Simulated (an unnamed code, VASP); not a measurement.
# AlV4S8 in two plane-wave programs, part 2 of 2

One calculation is typed for both programs; each brings its own data sets. How far apart do they land? The cell is taken from a series of runs on this material, whose earlier steps may have relaxed, scaled, displaced or heated it; both programs get it as it stands.

VASP 6.6.1 and the unnamed code.

So far: The starting structure; the unnamed code: zone-centre phonons, LDA; VASP: zone-centre phonons, LDA.

### 3. VASP: zone-centre phonons, LDA (continued)

Level of this step: LDA, no spin polarisation; plane waves and PAW (Al, V_sv, S) (VASP).

Parts of OUTCAR (step 3):

```text
ion  position               nearest neighbor table
   1  0.000  0.000  0.000-  11 2.23  12 2.23  13 2.23  10 2.23
   2  0.396  0.396  0.396-   8 2.24   7 2.24   9 2.24  11 2.49  12 2.49  13 2.49   3 2.76   4 2.76
                             5 2.76
   3  0.811  0.396  0.396-   6 2.24   8 2.24   9 2.24  12 2.49  13 2.49  10 2.49   2 2.76   4 2.76
                             5 2.76
   4  0.396  0.396  0.811-   6 2.24   7 2.24   9 2.24  11 2.49  13 2.49  10 2.49   2 2.76   3 2.76
                             5 2.76
   5  0.396  0.811  0.396-   6 2.24   7 2.24   8 2.24  11 2.49  12 2.49  10 2.49   2 2.76   3 2.76
                             4 2.76
   6  0.631  0.631  0.631-   3 2.24   4 2.24   5 2.24
   7  0.107  0.631  0.631-   2 2.24   4 2.24   5 2.24
   8  0.631  0.631  0.107-   2 2.24   3 2.24   5 2.24
   9  0.631  0.107  0.631-   2 2.24   3 2.24   4 2.24
  10  0.137  0.137  0.137-   1 2.23   3 2.49   4 2.49   5 2.49
  11  0.590  0.137  0.137-   1 2.23   4 2.49   5 2.49   2 2.49
  12  0.137  0.137  0.590-   1 2.23   3 2.49   5 2.49   2 2.49
  13  0.137  0.590  0.137-   1 2.23   3 2.49   4 2.49   2 2.49

  LATTYP: Found a face centered cubic cell.
 ALAT       =     9.4256761814

 Subroutine GETGRP returns: Found 24 space group operations
 (whereof 24 operations were pure point group operations)

The static configuration has the point symmetry T_d .

 Found      8 irreducible k-points:

   k-points           NKPTS =      8   k-points in BZ     NKDIM =      8   number of bands    NBANDS=     64

   dimension x,y,z NGX =    50 NGY =   50 NGZ =   50
   dimension x,y,z NGXF=   100 NGYF=  100 NGZF=  100

   ENCUT  =  500.0 eV  36.75 Ry    6.06 a.u.  12.15 12.15 12.15*2*pi/ulx,y,z

   NELECT =     103.0000    total number of electrons

 k-points in reciprocal lattice and weights: Automatic mesh
   0.00000000  0.00000000  0.00000000       0.016
   0.25000000  0.00000000  0.00000000       0.125
   0.50000000  0.00000000  0.00000000       0.062
   0.25000000  0.25000000  0.00000000       0.094
   0.50000000  0.25000000  0.00000000       0.375
  -0.25000000  0.25000000  0.00000000       0.188
   0.50000000  0.50000000  0.00000000       0.047
  -0.25000000  0.50000000  0.25000000       0.094

 average (electrostatic) potential at core
       1 -71.4175       2 -73.7574       3 -73.7574       4 -73.7574       5 -73.7574
       6 -84.9387       7 -84.9387       8 -84.9387       9 -84.9387      10 -84.8006
      11 -84.8006      12 -84.8006      13 -84.8006

  Total       -0.0572628     -0.0572628     -0.0572628      0.0000000     -0.0000000     -0.0000000
  in kB       -0.4382335     -0.4382335     -0.4382335      0.0000000     -0.0000000     -0.0000000
  external PRESSURE =      -0.4382335 kB  Pullay stress =       0.0000000 kB

  energy-cutoff  :      500.00
  volume of cell :      209.35
      direct lattice vectors                 reciprocal lattice vectors
     0.000000000  4.712838091  4.712838091    -0.106093184  0.106093184  0.106093184
     4.712838091  0.000000000  4.712838091     0.106093184 -0.106093184  0.106093184
     4.712838091  4.712838091  0.000000000     0.106093184  0.106093184 -0.106093184

 POSITION                                       TOTAL-FORCE (eV/Angst)
 -----------------------------------------------------------------------------------
[...]
Eigenvectors and eigenvalues of the dynamical matrix
 ----------------------------------------------------

   1 f  =   13.958177 THz    87.701814 2PiTHz  465.594674 cm-1    57.726356 meV
             X         Y         Z           dx          dy          dz
      0.000000  0.000000  0.000000    -0.136737   -0.129969    0.009891
      3.736817  3.736817  3.736817     0.056552    0.043716   -0.221516
      3.736817  5.688860  5.688860     0.246157    0.259628   -0.005605
      5.688860  5.688860  3.736817     0.040934    0.028098    0.199619
      5.688860  3.736817  5.688860     0.261776    0.244009   -0.016293
      5.947120  5.947120  5.947120    -0.306965   -0.306778   -0.302918
      5.947120  3.478556  3.478556    -0.023443    0.016081    0.019941
      3.478556  3.478556  5.947120    -0.330320   -0.330133    0.326819
      3.478556  5.947120  3.478556    -0.000088   -0.007274    0.003960
      1.289580  1.289580  1.289580     0.021184    0.021809    0.034740
      1.289580  3.423258  3.423258    -0.010448   -0.014211   -0.001280
      3.423258  3.423258  1.289580     0.023789    0.024415   -0.035517
      3.423258  1.289580  3.423258    -0.013054   -0.011605    0.000503

   2 f  =   13.958177 THz    87.701814 2PiTHz  465.594674 cm-1    57.726356 meV
             X         Y         Z           dx          dy          dz
      0.000000  0.000000  0.000000    -0.029524    0.044846    0.181118
      3.736817  3.736817  3.736817     0.211083    0.070045   -0.188384
      3.736817  5.688860  5.688860    -0.145721    0.116665   -0.141764
      5.688860  5.688860  3.736817    -0.074908   -0.215946   -0.212577
      5.688860  3.736817  5.688860     0.140269   -0.169326   -0.259197
      5.947120  5.947120  5.947120     0.231099    0.233152    0.236913
      5.947120  3.478556  3.478556    -0.302441    0.302864    0.306625
      3.478556  3.478556  5.947120    -0.196552   -0.194499    0.200736
      3.478556  5.947120  3.478556     0.125210   -0.124787    0.131024
      1.289580  1.289580  1.289580    -0.028604   -0.021727   -0.009128
      1.289580  3.423258  3.423258     0.030922   -0.029505   -0.016906
      3.423258  3.423258  1.289580     0.019108    0.025984   -0.005092
      3.423258  1.289580  3.423258    -0.016790    0.018207    0.002686

   3 f  =   13.958177 THz    87.701814 2PiTHz  465.594674 cm-1    57.726356 meV
             X         Y         Z           dx          dy          dz
      0.000000  0.000000  0.000000    -0.126957    0.129552   -0.052773
      3.736817  3.736817  3.736817     0.201146   -0.285301    0.060464
      3.736817  5.688860  5.688860     0.079911   -0.084833    0.260932
      5.688860  5.688860  3.736817     0.284477   -0.201970    0.056366
      5.688860  3.736817  5.688860    -0.003420   -0.001503   -0.144102
      5.947120  5.947120  5.947120    -0.062744   -0.055663   -0.060696
      5.947120  3.478556  3.478556    -0.244031    0.244102    0.239070
      3.478556  3.478556  5.947120     0.061863    0.068943   -0.066824
      3.478556  5.947120  3.478556    -0.368638    0.368709   -0.366590
      1.289580  1.289580  1.289580    -0.005129    0.018587    0.001730
      1.289580  3.423258  3.423258     0.015097   -0.014857   -0.031714
      3.423258  3.423258  1.289580    -0.019031    0.004685    0.002414
      3.423258  1.289580  3.423258     0.028998   -0.028759    0.035857

   4 f  =   13.628919 THz    85.633022 2PiTHz  454.611794 cm-1    56.364653 meV
             X         Y         Z           dx          dy          dz
      0.000000  0.000000  0.000000    -0.273992   -0.598271   -0.278299
      3.736817  3.736817  3.736817     0.008330   -0.026051    0.007873
      3.736817  5.688860  5.688860    -0.048626   -0.043854   -0.009930
      5.688860  5.688860  3.736817    -0.009753   -0.044134   -0.048803
      5.688860  3.736817  5.688860    -0.030543   -0.061937   -0.031000
      5.947120  5.947120  5.947120     0.062515    0.069317    0.062605
      5.947120  3.478556  3.478556    -0.023983    0.042280    0.035568
      3.478556  3.478556  5.947120     0.035053    0.041855   -0.023468
      3.478556  5.947120  3.478556     0.003479    0.014818    0.003569
      1.289580  1.289580  1.289580     0.316140    0.306470    0.316011
      1.289580  3.423258  3.423258    -0.178019    0.152010    0.161551
      3.423258  3.423258  1.289580     0.159251    0.149582   -0.175719
      3.423258  1.289580  3.423258    -0.021130   -0.004878   -0.021259

   5 f  =   13.628919 THz    85.633022 2PiTHz  454.611794 cm-1    56.364653 meV
             X         Y         Z           dx          dy          dz
      0.000000  0.000000  0.000000     0.484871    0.021825   -0.524284
      3.736817  3.736817  3.736817     0.051979    0.002885   -0.055015
      3.736817  5.688860  5.688860     0.019331    0.034390   -0.023510
      5.688860  5.688860  3.736817     0.017913   -0.031180   -0.022092
      5.688860  3.736817  5.688860     0.053397    0.000324   -0.053597
      5.947120  5.947120  5.947120    -0.009303    0.000410    0.011865
      5.947120  3.478556  3.478556    -0.058885    0.048256    0.059711
      3.478556  3.478556  5.947120    -0.061038   -0.051325    0.061865
      3.478556  5.947120  3.478556    -0.007149   -0.003479    0.014019
      1.289580  1.289580  1.289580     0.019415    0.005608   -0.010675
      1.289580  3.423258  3.423258    -0.263842    0.278950    0.262666
      3.423258  3.423258  1.289580    -0.276145   -0.289952    0.274970
      3.423258  1.289580  3.423258     0.031719   -0.016611    0.001629

   6 f  =   13.628919 THz    85.633022 2PiTHz  454.611794 cm-1    56.364653 meV
             X         Y         Z           dx          dy          dz
      0.000000  0.000000  0.000000    -0.447525    0.389930   -0.397650
      3.736817  3.736817  3.736817    -0.032658    0.056132   -0.027370
      3.736817  5.688860  5.688860    -0.033160    0.027053   -0.056448
      5.688860  5.688860  3.736817    -0.058496    0.030294   -0.031112
      5.688860  3.736817  5.688860    -0.007322    0.001216   -0.002034
      5.947120  5.947120  5.947120     0.031849    0.014282    0.030802
      5.947120  3.478556  3.478556     0.031087   -0.029879   -0.013359
      3.478556  3.478556  5.947120    -0.007391   -0.024957    0.025119
      3.478556  5.947120  3.478556     0.070326   -0.069118    0.069280
      1.289580  1.289580  1.289580     0.114976    0.139947    0.116463
      1.289580  3.423258  3.423258     0.110624   -0.112341   -0.135825
      3.423258  3.423258  1.289580    -0.109195   -0.084225    0.083995
      3.423258  1.289580  3.423258     0.334796   -0.336513    0.336283

   7 f  =   13.280773 THz    83.445557 2PiTHz  442.998897 cm-1    54.924838 meV
             X         Y         Z           dx          dy          dz
      0.000000  0.000000  0.000000     0.000000    0.000000    0.000000
      3.736817  3.736817  3.736817     0.142668    0.142668    0.142668
      3.736817  5.688860  5.688860     0.142668   -0.142668   -0.142668
      5.688860  5.688860  3.736817    -0.142668   -0.142668    0.142668
      5.688860  3.736817  5.688860    -0.142668    0.142668   -0.142668
      5.947120  5.947120  5.947120    -0.249800   -0.249800   -0.249800
      5.947120  3.478556  3.478556    -0.249800    0.249800    0.249800
      3.478556  3.478556  5.947120     0.249800    0.249800   -0.249800
      3.478556  5.947120  3.478556     0.249800   -0.249800    0.249800
      1.289580  1.289580  1.289580     0.024067    0.024067    0.024067
      1.289580  3.423258  3.423258     0.024067   -0.024067   -0.024067
      3.423258  3.423258  1.289580    -0.024067   -0.024067    0.024067
      3.423258  1.289580  3.423258    -0.024067    0.024067   -0.024067

   8 f  =   12.285144 THz    77.189836 2PiTHz  409.788292 cm-1    50.807250 meV
             X         Y         Z           dx          dy          dz
      0.000000  0.000000  0.000000     0.000000    0.000000    0.000000
      3.736817  3.736817  3.736817     0.064608    0.064608    0.064608
    [... 505 further lines ...]
      3.423258  3.423258  1.289580     0.188304   -0.172675   -0.001809
      3.423258  1.289580  3.423258     0.189161   -0.173619   -0.000865

 ELASTIC MODULI CONTR FROM IONIC RELAXATION (kBar)
 Direction    XX          YY          ZZ          XY          YZ          ZX
 --------------------------------------------------------------------------------
 XX       -1368.1752    112.6238    112.6238     -0.0000     -0.0000      0.0000
 YY         112.6238  -1368.1752    112.6238     -0.0000     -0.0000      0.0000
 ZZ         112.6238    112.6238  -1368.1752      0.0000     -0.0000     -0.0000
 XY          -0.0000     -0.0000      0.0000   -151.9261      0.0000     -0.0000
 YZ          -0.0000     -0.0000     -0.0000     -0.0000   -151.9261     -0.0000
 ZX           0.0000      0.0000     -0.0000     -0.0000     -0.0000   -151.9261
 --------------------------------------------------------------------------------
```

This run has no spin polarisation, so a moment on V, if there is one, isn't seen. Its electron count is odd, so without a moment it is a metal by construction.

### 4. Comparison

Known differences besides the potentials themselves: the cutoff is 260 eV in the unnamed code and 500 eV in VASP; VASP's log shows a relativistic correction to its local exchange, the unnamed code's none; the unnamed code's log warns that its cutoff lies below the recommended one. Total energies have different zeros and are not compared.

Zone-centre modes by rising frequency (cm⁻¹; imaginary ones negative):

| program | modes |
| --- | --- |
| unnamed code | 0.0, 0.0, 0.0, 154.2, 154.2, 154.2, 155.1, 155.1, 155.1, 208.1, 208.1, 208.1, 210.1, 210.1, 235.9, 235.9, 235.9, 263.1, 263.1, 309.1, 309.1, 309.1, 344.3, 344.3, 344.3, 344.7, 344.7, 344.7, 357.3, 357.3, 358.0, 411.7, 443.7, 453.9, 453.9, 453.9, 458.9, 458.9, 458.9 |
| VASP | -1.0, -1.0, -1.0, 146.0, 146.0, 146.0, 151.5, 151.5, 151.5, 202.0, 202.0, 205.3, 205.3, 205.3, 233.5, 233.5, 233.5, 261.4, 261.4, 306.6, 306.6, 306.6, 335.6, 347.6, 347.6, 347.6, 353.2, 353.2, 353.2, 362.0, 362.0, 409.8, 443.0, 454.6, 454.6, 454.6, 465.6, 465.6, 465.6 |

The two lists differ in the order or number of single and degenerate modes, so they aren't paired one by one; the r.m.s. figure in the results sets the two lists side by side in order.

### 5. Results

| Quantity | Value |
| --- | --- |
| r.m.s. difference of the optical zone-centre modes, each program's sorted by frequency (zone-centre phonons, LDA) | 4.8 cm⁻¹ |

In words: The r.m.s. difference of the optical zone-centre modes, each program's sorted by frequency is 4.8 cm⁻¹ (zone-centre phonons, LDA). Such differences can come from data sets, numerical settings and the points named under the comparisons, not from the functional's error against experiment.

Run times and hardware (DFPT phonons, LDA, AlV4S8, 13 atoms, k-mesh 4×4×4), on shared hosts:

| program | cutoff | hardware | wall time |
| --- | --- | --- | --- |
| VASP | 500 eV | 4 MPI ranks of Intel Xeon at 2.80GHz (Skylake/Cascade Lake) | not given |
| unnamed code | 260 eV | 1 × NVIDIA GB200 (shared by up to 2 runs) with 16 threads of Arm Neoverse V2 | 3.2 s |

[Lines on the potential files, build, host, timing and source positions are cut from VASP's logs without a mark.]

[Logs are printed without paths, hosts, clocks, repeated set-up lines and the standing remarks that a program may print on its own settings, such as how far it seeks lower states.]

[Hosts, paths, dates, database ids (printed as entryN), source tags and the programs' standing remarks are cut or masked in the printed files.]

[VASP runs that did not converge can be left out without a line of their own.]
